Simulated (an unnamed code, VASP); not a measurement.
## Cross-check of AlAs between VASP and the unnamed code

Wanted: the spread between two codes on one cell, functional and k mesh. The cell is taken from a series of runs on this material, whose earlier steps may have relaxed, scaled, displaced or heated it; both programs get it as it stands.

Main program and level: unnamed code; plane waves, with VASP 6.6.1 beside it; LDA.

## (1) Starting point

Symmetry: Imm2, No. 44, orthorhombic system. Conventional cell: a = 3.979 Å, b = 4.139 Å, c = 5.512 Å, α = 90.00°, β = 90.00°, γ = 90.00°. Nearest to Al lie 4 As at 2.44 to 2.47 Å. Nearest to As lie 4 Al at 2.44 to 2.47 Å. Farther neighbours are not listed.

## (2) the unnamed code: zone-centre phonons, LDA

The unnamed code runs on its PAW soft_1 files.

Second derivatives magnify differences that forces hide, and they need a tight electronic threshold.

input.yaml

```yaml
crystal:
  lattice:
    - [0.0568617373, 2.8701524438, 2.7557854956]
    - [2.8701524438, 0.0568617373, 2.7557854956]
    - [2.927014181, 2.927014181, -1.0e-10]
  atoms:
    - { symbol: Al, position: [-0.0030440273, -0.0030440273, 0.0030440273] }
    - { symbol: As, position: [0.7530440273, 0.7530440273, 0.7469559727] }
kpoints:
  mp_grid: { grid: [12, 12, 12] }
hamiltonian:
  xc: lda
  pseudopotentials: { kind: paw, paw: { folder: soft_1 }, xc_functional: pbe }
scf:
  occupations: { method: fixed }
output:
  eigenvalues: true
phonons:
  method: dfpt
```

The run is started by

```sh
$ dft run input.yaml --threads 4 --pin off --max-ram 10240MiB --backend cpu --events-out ev --progress --plain --runs-dir out
```

Numbers of over 12 decimals in the logs are rounded to 6 here.

Log:

```text
zone centre: on kpoints.mp_grid the ground state, and the responses unless they are solved on pairs of k-points, stand on 476 of the mesh's 1728 k-points, reduced under 2 symmetry operations, with k and −k counted as one. Each operation leaves every solved displacement unchanged or reverses it
Engine: dft, aarch64-unknown-linux-gnu
Pseudopotentials: kind: paw
Pseudopotential: Al, paw, valence charge 3, recommended cutoff 420 eV (normal), soft_1/Al.paw
Pseudopotential: As, paw, valence charge 15, recommended cutoff 420 eV (normal), soft_1/As.paw
Functional definition: SPW92
  exchange = slater_x
  correlation = pw_c
Crystal: 2 atoms, lattice volume = 45.385 Å³
Basis set: ecut = 420 eV, 897 PW (Γ), exchange–correlation on 60×60×60 points (8 copies of the dense FFT grid, shifted against one another)
Bands: 13, of which v1, the nominal top of the filled ones, is band 9 counted from 1 (8 counted from 0)
Symmetry: 4 space group operations
k-points: 476 of 1728 (irreducible under 2 space group operations, time reversal used)
Non-local potential: Al, projectors of the file, l = 0: 2, l = 1: 2, l = 2: 1
Non-local potential: As, projectors of the file, l = 0: 2, l = 1: 2, l = 2: 3, l = 3: 1
PAW form: soft (Blöchl's): semilocal exchange-correlation on the pseudo side does not see the compensation charge
PAW frozen core: Al, regenerated for the run's functional, and the local potential with it (the file was generated under x = pbe(κ = 0.804, μ = 0.219515), c = pbe(β = 0.066725))
PAW frozen core: As, regenerated for the run's functional, and the local potential with it (the file was generated under x = pbe(κ = 0.804, μ = 0.219515), c = pbe(β = 0.066725))
PAW one-centre angular grid: Al, 110 points (default); XC on 64 Gauss nodes
PAW one-centre angular grid: As, 590 points (default); XC on 64 Gauss nodes
Initial density: superposition of atomic densities (chi_scale 0.1, normalization cell, long waves kept (reshape's long-wave potential 0.00 eV rms))
Initial wavefunctions: pseudopotential atomic-orbital guess
Functional: x = slater, c = lda
SCF iter   1: F=—  HF=-5287.731762 eV  |F-HF|=—  |Δ(HF+E_count)|=         —  Δρ=3.72e-2  dr2=7.60e-1  ethr=3.10e-3  ⟨swp⟩=4.6  Hψ=31938  notcnv=0  defer=856
preconditioner: auto → none  [insulator: Δε(μ)=1.612 eV  Ē_g=10.108 eV  n_scr=14 (ndim 8)  ℏωp=15.6 eV  f_vac=0.000  ε∞_Penn≈3.4]
SCF iter   2: F=—  HF=-5287.501282 eV  |F-HF|=—  |Δ(HF+E_count)|=   2.30e-1  Δρ=1.56e-2  dr2=8.22e-2  ethr=3.10e-3  ⟨swp⟩=2.1  Hψ=11425  notcnv=0  defer=851
SCF iter   3: F=—  HF=-5287.476772 eV  |F-HF|=—  |Δ(HF+E_count)|=   2.45e-2  Δρ=4.27e-3  dr2=8.59e-3  ethr=4.57e-4  ⟨swp⟩=2.6  Hψ=11352  notcnv=0  defer=908
SCF iter   4: F=—  HF=-5287.473272 eV  |F-HF|=—  |Δ(HF+E_count)|=   3.50e-3  Δρ=9.05e-4  dr2=2.10e-4  ethr=4.77e-5  ⟨swp⟩=2.0  Hψ=11391  notcnv=0  defer=952
SCF iter   5: F=—  HF=-5287.473227 eV  |F-HF|=—  |Δ(HF+E_count)|=   4.46e-5  Δρ=1.70e-4  dr2=5.02e-6  ethr=1.17e-6  ⟨swp⟩=3.0  Hψ=9185  notcnv=0  defer=952
SCF iter   6: F=—  HF=-5287.473227 eV  |F-HF|=—  |Δ(HF+E_count)|=   1.42e-7  Δρ=2.06e-5  dr2=7.00e-8  ethr=2.79e-8  ⟨swp⟩=2.0  Hψ=10289  notcnv=0
SCF iter   7: F=—  HF=-5287.473228 eV  |F-HF|=—  |Δ(HF+E_count)|=   5.48e-8  Δρ=9.05e-7  dr2=2.51e-10  ethr=3.89e-10  ⟨swp⟩=2.5  Hψ=10259  notcnv=0
SCF iter   8: F=-5287.473228 eV  HF=-5287.473228 eV  |F-HF|=1.82e-12  |Δ(HF+E_count)|=  1.76e-10  Δρ=1.15e-7  dr2=2.61e-12  ethr=1.00e-12  ⟨swp⟩=7.4  Hψ=36608  notcnv=0
SCF 1 converged in 8 iterations: F = -5287.473228 eV  dr2 = 2.61e-12
  greatest PAW one-centre occupation: 0.999 electrons in one spin orbital (limit 2), on the As atom at site 1 (counted from 0), in its partial waves of l = 2
DFPT response loops at Γ: preconditioner auto → none (the input reference at scf.mixing.eps_inf says where Resta's filter doesn't serve); β = 0.50; Broyden in place of MSR1
SCF converged after 8 iterations
Free energy (F): -5287.473228 eV
Harris-Foulkes:  -5287.473228 eV  (|F-HF|=1.82e-12)
Internal energy: -5287.473228 eV  (E = F + TS)
E sigma→0 (E₀):  -5287.473228 eV
Fermi energy:    5.969200 eV
--- Per-component energies (eV) ---
  E_band       = -277.278400
  E_kinetic    = 121.254800
  E_local      = -2387.426694  (includes V_loc(G=0)·N_el)
  E_nonlocal   = -378.963725
  E_hartree    = 1296.873430
  E_xc         = -107.717493
  E_vxc        = -103.636491  (∫ρ·V_xc dr)
  E_paw        = -2377.594432  (= ΣΔE_a)
  E_vpaw       = -122.253097  (= ΣTr[D̂ρ^β])
  E_aug_tail   = -0.000012  (compensation charges beyond the density's cutoff)
  E_ewald      = -1456.030048
  E_core_change = 2.130946  (= ΣΔE_core)
  E_smearing   = -0.000000  (= −TS)
  E_closure    = 0.000000  (closes the sum)
  Σ components = -5287.473228   (vs F -5287.473228, Δ=0.00e0)
--- Band table (eV; the first three rows and the last of 476) ---
  k-point 0: bands = [... 5 lower, -6.0451, 5.6589, 5.9508, 5.9692, 7.6434, 9.9457, 10.1389, 10.3716]
  k-point 1: bands = [... 5 lower, -5.9793, 4.9312, 5.8236, 5.8677, 8.2526, 10.0586, 10.2443, 10.4934]
  k-point 2: bands = [... 5 lower, -5.7881, 3.6268, 5.6640, 5.6694, 8.6351, 10.3678, 10.7318, 10.9437]
  k-point 475: bands = [... 5 lower, -4.0278, 0.6015, 3.3050, 3.7459, 6.9972, 7.9190, 15.9108, 16.0886]
--- Phonons (Γ-DFPT): 4 representative perturbations + reference, on 476 of 1728 k-points (Σ response iterations 13) ---
  k mesh reduced under 2 symmetry operations, with k and −k counted as one. Each operation leaves every solved displacement unchanged or reverses it
  ASR residual: 3.272e-5 → 0.000e0 eV/Å²; symmetrization residual: 2.018e-6 eV/Å²
  ASR residual per site (eV/Å²): 3.27e-5 3.15e-5
  Γ frequencies (cm⁻¹): 0.00 0.00 0.00 344.44 347.61 356.92
  non-analytic LO–TO correction: not included (Born effective charges unavailable; polar crystals: no LO–TO splitting at Γ)
```

Elapsed: 28 s, on 4 threads of Arm Neoverse V2, shared host; peak memory 1 GiB.

In the SCF lines HF is the Harris–Foulkes energy and dr2 the Hartree energy of the density residual, in eV; the loop may stop once dr2 is under the threshold and the program's other checks hold. Hψ counts applications of the Hamiltonian.

## (3) VASP: zone-centre phonons, LDA

The same cell, functional (in two slightly different forms) and mesh now go to VASP, with its own data sets.

Lines of VASP's logs that name or quote its potential files are left out.

INCAR

```
SYSTEM = AlAs
PREC = Accurate
ENCUT = 500
EDIFF = 1E-08
NELM = 120
ISMEAR = 0
SIGMA = 0.01
LREAL = .FALSE.
ALGO = Normal
GGA = CA
NBANDS = 10
LORBIT = 11
LWAVE = .FALSE.
LCHARG = .FALSE.
ISIF = 2
IBRION = 8
LASPH = .TRUE.
GGA_COMPAT = .FALSE.
EFERMI = MIDGAP
KPAR = 2
```

POSCAR

```
AlAs
1.0
    0.0568617373      2.8701524438      2.7557854956
    2.8701524438      0.0568617373      2.7557854956
    2.9270141810      2.9270141810     -0.0000000001
Al As
1 1
Direct
    0.9969559727      0.9969559727      0.0030440273
    0.7530440273      0.7530440273      0.7469559727
```

KPOINTS

```
Automatic mesh
0
Gamma
12 12 12
0 0 0
```

The projector-augmented-wave data sets are Al and As (LDA family, release 64).

The run is started by

```sh
$ mpirun -np 2 vasp_std
```

Log:

```text
[banner, memory and clock lines left out]
running    2 mpi-ranks, on    1 nodes
 distrk:  each k-point on    1 cores,    2 groups
 distr:  one band on    1 cores,    1 groups

 POSCAR found type information on POSCAR AlAs
 POSCAR found :  2 types and       2 ions
 LDA part: xc-table for (Slater(with rela. corr.)+CA(PZ))
 , standard interpolation
 POSCAR, INCAR and KPOINTS ok, starting setup
 FFT: planning ... GRIDC
 FFT: planning ... GRID_SOFT
 FFT: planning ... GRID
 WAVECAR not read
 entering main loop
       N       E                     dE             d eps       ncg     rms          rms(c)
DAV:   1     0.127287859287E+02    0.12729E+02   -0.29673E+03  5648   0.581E+02
DAV:   2    -0.987627509232E+01   -0.22605E+02   -0.21622E+02  7182   0.889E+01
DAV:   3    -0.108067813401E+02   -0.93051E+00   -0.92924E+00  6988   0.189E+01
DAV:   4    -0.108127947417E+02   -0.60134E-02   -0.60130E-02  6724   0.178E+00
DAV:   5    -0.108128628907E+02   -0.68149E-04   -0.68149E-04  6604   0.184E-01    0.336E+00
DAV:   6    -0.105548910072E+02    0.25797E+00   -0.43611E-01  6030   0.254E+00    0.189E+00
DAV:   7    -0.104985174156E+02    0.56374E-01   -0.19146E-01  6758   0.178E+00    0.663E-01
DAV:   8    -0.104948867473E+02    0.36307E-02   -0.13871E-02  6006   0.575E-01    0.926E-02
DAV:   9    -0.104948410448E+02    0.45703E-04   -0.81887E-04  6232   0.154E-01    0.427E-02
DAV:  10    -0.104948525305E+02   -0.11486E-04   -0.39221E-05  6222   0.347E-02    0.110E-02
DAV:  11    -0.104948539568E+02   -0.14263E-05   -0.34291E-06  6658   0.109E-02    0.642E-03
DAV:  12    -0.104948535773E+02    0.37951E-06   -0.13756E-06  6086   0.490E-03    0.580E-04
DAV:  13    -0.104948535844E+02   -0.70494E-08   -0.58248E-08  6718   0.154E-03
   1 F= -.10494854E+02 E0= -.10494854E+02  d E =0.000000E+00
 Linear response reoptimize wavefunctions to high precision
DAV:   1    -0.104948535853E+02   -0.98180E-09   -0.15606E-09  6140   0.236E-04
DAV:   2    -0.104948535854E+02   -0.23704E-10   -0.94012E-11  3140   0.624E-05
 Linear response DOF=           4
 Linear response progress:
  Degree of freedom:   1/  4
       N       E                     dE             d eps       ncg     rms          rms(c)
RMM:   1    -0.713545923299E-02   -0.71355E-02    0.81979E-04 41970   0.543E-01
RMM:   2    -0.595033089663E-02    0.11851E-02   -0.49321E-04 26915   0.136E-01    0.491E-02
RMM:   3    -0.589175852521E-02    0.58572E-04   -0.14613E-05 29031   0.246E-02    0.298E-02
RMM:   4    -0.585933997943E-02    0.32419E-04   -0.95610E-06 28390   0.200E-02    0.226E-03
RMM:   5    -0.585196766670E-02    0.73723E-05   -0.29655E-07 29919   0.294E-03    0.671E-04
RMM:   6    -0.584934022703E-02    0.26274E-05   -0.12904E-08 29890   0.843E-04    0.233E-04
RMM:   7    -0.584890981412E-02    0.43041E-06    0.20582E-10 30094   0.230E-04    0.419E-05
RMM:   8    -0.584887833370E-02    0.31480E-07    0.12366E-08 30546   0.410E-05    0.175E-05
RMM:   9    -0.584888655580E-02   -0.82221E-08    0.37180E-09 30748   0.176E-05    0.251E-06
 first order change of Fermi-energy   0.26934E-05
 force on displaced ion       1 direction 1 :  -9.105   0.323   0.000
 Linear response progress:
  Degree of freedom:   2/  4
       N       E                     dE             d eps       ncg     rms          rms(c)
RMM:   1    -0.680647511597E-02   -0.68065E-02    0.80679E-04 12986   0.526E-01
RMM:   2    -0.581123227989E-02    0.99524E-03   -0.46036E-04  8688   0.132E-01    0.483E-02
RMM:   3    -0.574045989358E-02    0.70772E-04   -0.12085E-05  9255   0.240E-02    0.294E-02
RMM:   4    -0.569092526213E-02    0.49535E-04   -0.85327E-06  9087   0.198E-02    0.212E-03
RMM:   5    -0.568416571020E-02    0.67596E-05   -0.24673E-07  9538   0.271E-03    0.763E-04
RMM:   6    -0.568141511861E-02    0.27506E-05   -0.28185E-08  9500   0.806E-04    0.273E-04
RMM:   7    -0.568083550958E-02    0.57961E-06   -0.60098E-09  9586   0.226E-04    0.709E-05
RMM:   8    -0.568083431884E-02    0.11907E-08   -0.17056E-09  9634   0.572E-05    0.131E-05
 first order change of Fermi-energy   0.62702E+00
 force on displaced ion       1 direction 3 :  -0.000  -0.000  -8.932
 Linear response progress:
  Degree of freedom:   3/  4
       N       E                     dE             d eps       ncg     rms          rms(c)
RMM:   1    -0.460748013866E-01   -0.46075E-01    0.86253E-02 40707   0.118E+00
RMM:   2    -0.461379426147E-01   -0.63141E-04   -0.91552E-04 27895   0.201E-01    0.882E-02
RMM:   3    -0.462802985329E-01   -0.14236E-03   -0.77815E-05 28788   0.445E-02    0.497E-02
RMM:   4    -0.466458345467E-01   -0.36554E-03   -0.65114E-05 28250   0.392E-02    0.637E-03
RMM:   5    -0.466388957710E-01    0.69388E-05   -0.19306E-06 29680   0.784E-03    0.218E-03
RMM:   6    -0.466337946729E-01    0.51011E-05   -0.20035E-08 30560   0.113E-03    0.125E-03
RMM:   7    -0.466309290037E-01    0.28657E-05    0.11879E-09 30226   0.374E-04    0.175E-04
RMM:   8    -0.466308744903E-01    0.54513E-07    0.71581E-09 31007   0.856E-05    0.179E-05
RMM:   9    -0.466308879234E-01   -0.13433E-07    0.43220E-09 31191   0.254E-05    0.327E-06
RMM:  10    -0.466309012148E-01   -0.13291E-07    0.74036E-09 31900   0.107E-05    0.223E-06
RMM:  11    -0.466309005575E-01    0.65733E-09    0.10191E-09 27588   0.826E-06    0.516E-07
 first order change of Fermi-energy   0.52528E-04
 force on displaced ion       2 direction 1 :  -9.105   0.323   0.000
 Linear response progress:
  Degree of freedom:   4/  4
       N       E                     dE             d eps       ncg     rms          rms(c)
RMM:   1    -0.458563690645E-01   -0.45856E-01    0.82802E-02 12802   0.117E+00
RMM:   2    -0.459605713553E-01   -0.10420E-03   -0.87091E-04  8955   0.196E-01    0.845E-02
RMM:   3    -0.460944137899E-01   -0.13384E-03   -0.66619E-05  9232   0.420E-02    0.479E-02
RMM:   4    -0.464388285601E-01   -0.34441E-03   -0.55370E-05  9071   0.369E-02    0.602E-03
RMM:   5    -0.464335004748E-01    0.53281E-05   -0.17623E-06  9499   0.701E-03    0.209E-03
RMM:   6    -0.464275690590E-01    0.59314E-05   -0.44958E-08  9714   0.106E-03    0.109E-03
RMM:   7    -0.464255479660E-01    0.20211E-05   -0.13056E-09  9725   0.330E-04    0.213E-04
RMM:   8    -0.464251909353E-01    0.35703E-06   -0.17987E-09  9840   0.103E-04    0.276E-05
RMM:   9    -0.464251312065E-01    0.59729E-07   -0.64007E-10 10049   0.247E-05    0.156E-05
RMM:  10    -0.464251702090E-01   -0.39003E-07    0.75064E-11 10084   0.140E-05    0.147E-06
RMM:  11    -0.464251726169E-01   -0.24078E-08   -0.25796E-10  8036   0.817E-06    0.710E-07
 first order change of Fermi-energy  -0.62646E+00
 force on displaced ion       2 direction 3 :  -0.000  -0.000  -8.934
 Linear response finished
```

From OUTCAR (step 3):

```text
ion  position               nearest neighbor table
   1  0.997  0.997  0.003-   2 2.44   2 2.44   2 2.47   2 2.47
   2  0.753  0.753  0.747-   1 2.44   1 2.44   1 2.47   1 2.47

  LATTYP: Found a body centered orthorhombic cell.
 ALAT       =     3.9785938720
 B/A-ratio  =     1.0404236484
 C/A-ratio  =     1.3853062586

 Subroutine GETGRP returns: Found  4 space group operations
 (whereof  4 operations were pure point group operations)

The static configuration has the point symmetry C_2v.

 Found    280 irreducible k-points:

   k-points           NKPTS =    280   k-points in BZ     NKDIM =    280   number of bands    NBANDS=     10

   dimension x,y,z NGX =    30 NGY =   30 NGZ =   30
   dimension x,y,z NGXF=    60 NGYF=   60 NGZF=   60

   ENCUT  =  500.0 eV  36.75 Ry    6.06 a.u.   7.26  7.26  7.55*2*pi/ulx,y,z

   NELECT =       8.0000    total number of electrons

 k-points in reciprocal lattice and weights: Automatic mesh
   0.00000000  0.00000000  0.00000000       0.001
   0.08333333  0.00000000  0.00000000       0.002
   0.16666667  0.00000000  0.00000000       0.002
   0.25000000  0.00000000  0.00000000       0.002
   0.33333333  0.00000000  0.00000000       0.002
   0.41666667  0.00000000  0.00000000       0.002
   0.50000000  0.00000000  0.00000000       0.001
   0.08333333  0.08333333  0.00000000       0.001
   0.16666667  0.08333333  0.00000000       0.002
[...]
0.25000000  0.25000000  0.50000000       0.001
  -0.25000000  0.25000000  0.50000000       0.001

 average (electrostatic) potential at core
       1 -74.3925       2 -53.0098

  Total       -0.4736805     -0.4736805      0.0891494     -0.5739377      0.0000000      0.0000000
  in kB      -16.7217307    -16.7217307      3.1471274    -20.2609807      0.0000000      0.0000000
  external PRESSURE =     -10.0987780 kB  Pullay stress =       0.0000000 kB

  energy-cutoff  :      500.00
  volume of cell :       45.39
      direct lattice vectors                 reciprocal lattice vectors
     0.056861737  2.870152444  2.755785496    -0.177727811  0.177727811  0.181436473
     2.870152444  0.056861737  2.755785496     0.177727811 -0.177727811  0.181436473
     2.927014181  2.927014181 -0.000000000     0.170822541  0.170822541 -0.181436473

 POSITION                                       TOTAL-FORCE (eV/Angst)
 -----------------------------------------------------------------------------------
      2.92701      2.92701      5.49479        -0.000000     -0.000000     -0.005691
      4.39052      4.39052      4.15046         0.000000      0.000000      0.005691
 -----------------------------------------------------------------------------------
    total drift:                                0.000000      0.000000      0.000058

 Eigenvectors and eigenvalues of the dynamical matrix
 ----------------------------------------------------

   1 f  =   10.777542 THz    67.717297 2PiTHz  359.500121 cm-1    44.572314 meV
             X         Y         Z           dx          dy          dz
      2.927014  2.927014  5.494794     0.606312   -0.606312    0.000000
      4.390521  4.390521  4.150456    -0.363848    0.363848   -0.000000

   2 f  =   10.490619 THz    65.914505 2PiTHz  349.929396 cm-1    43.385696 meV
             X         Y         Z           dx          dy          dz
      2.927014  2.927014  5.494794     0.000000    0.000000    0.857439
      4.390521  4.390521  4.150456    -0.000000   -0.000000   -0.514585

   3 f  =   10.401267 THz    65.353090 2PiTHz  346.948931 cm-1    43.016166 meV
             X         Y         Z           dx          dy          dz
      2.927014  2.927014  5.494794     0.606310    0.606310   -0.000000
      4.390521  4.390521  4.150456    -0.363852   -0.363852    0.000000

   4 f/i=    0.000006 THz     0.000040 2PiTHz    0.000214 cm-1     0.000026 meV
             X         Y         Z           dx          dy          dz
      2.927014  2.927014  5.494794     0.363847   -0.363849   -0.000000
      4.390521  4.390521  4.150456     0.606311   -0.606314   -0.000000

   5 f/i=    0.000057 THz     0.000358 2PiTHz    0.001899 cm-1     0.000235 meV
             X         Y         Z           dx          dy          dz
      2.927014  2.927014  5.494794    -0.363853   -0.363851   -0.000000
      4.390521  4.390521  4.150456    -0.606312   -0.606309   -0.000000

   6 f/i=    0.000318 THz     0.001997 2PiTHz    0.010600 cm-1     0.001314 meV
             X         Y         Z           dx          dy          dz
      2.927014  2.927014  5.494794    -0.000000    0.000000   -0.514585
      4.390521  4.390521  4.150456    -0.000000    0.000000   -0.857439

 ELASTIC MODULI CONTR FROM IONIC RELAXATION (kBar)
 Direction    XX          YY          ZZ          XY          YZ          ZX
 --------------------------------------------------------------------------------
 XX          -1.9244     -1.9244     -3.6813     20.7044      0.0000     -0.0000
 YY          -1.9244     -1.9244     -3.6813     20.7044     -0.0000      0.0000
 ZZ          -3.6813     -3.6813     -7.0423     39.6073      0.0000      0.0000
 XY          20.7044     20.7044     39.6073   -222.7606      0.0000      0.0000
 YZ           0.0000     -0.0000      0.0000      0.0000   -212.3688     43.8822
 ZX          -0.0000      0.0000      0.0000      0.0000     43.8822   -202.4735
 --------------------------------------------------------------------------------
```

## (4) Comparison

Known differences besides the potentials themselves: the two LDA forms differ slightly; fixed occupations in the unnamed code, narrow Gaussian smearing in VASP; the data sets hold 18 valence electrons in the unnamed code (on its PAW soft_1 files) and 8 in VASP; the cutoff is 420 eV in the unnamed code and 500 eV in VASP; VASP's log shows a relativistic correction to its local exchange, the unnamed code's none. Total energies have different zeros and are not compared.

Compared:

```
             quantity  unnamed  VASP  difference
optical mode 1 (cm⁻¹)   344.4  346.9     -0.72 %
optical mode 2 (cm⁻¹)   347.6  349.9     -0.66 %
optical mode 3 (cm⁻¹)   356.9  359.5     -0.72 %
```

Modes are paired by rising frequency, not by their patterns, so a pair may set unlike modes beside each other; they are those without the splitting of longitudinal modes.

## (5) Results

* r.m.s. difference of the optical zone-centre modes, each program's sorted by frequency (zone-centre phonons, LDA): 2.5 cm⁻¹
* difference in optical mode 1 (zone-centre phonons, LDA): -0.7 %

In words: The r.m.s. difference of the optical zone-centre modes, each program's sorted by frequency is 2.5 cm⁻¹ (zone-centre phonons, LDA). The data sets hold unlike numbers of valence electrons (18 in the unnamed code and 8 in VASP), so part of the differences may come from the potentials. Among the rows given in per cent, the largest difference of the zone-centre phonons, LDA pair is in optical mode 1, -0.7 %. Such differences can come from data sets, numerical settings and the points named under the comparisons, not from the functional's error against experiment.

[Lines on the potential files, build, host, timing and source positions are cut from VASP's logs without a mark.]

[Logs are printed without paths, hosts, clocks, repeated set-up lines and the standing remarks that a program may print on its own settings, such as how far it seeks lower states.]

[Hosts, paths, dates, database ids (printed as entryN), source tags and the programs' standing remarks are cut or masked in the printed files.]

[VASP runs that did not converge can be left out without a line of their own.]
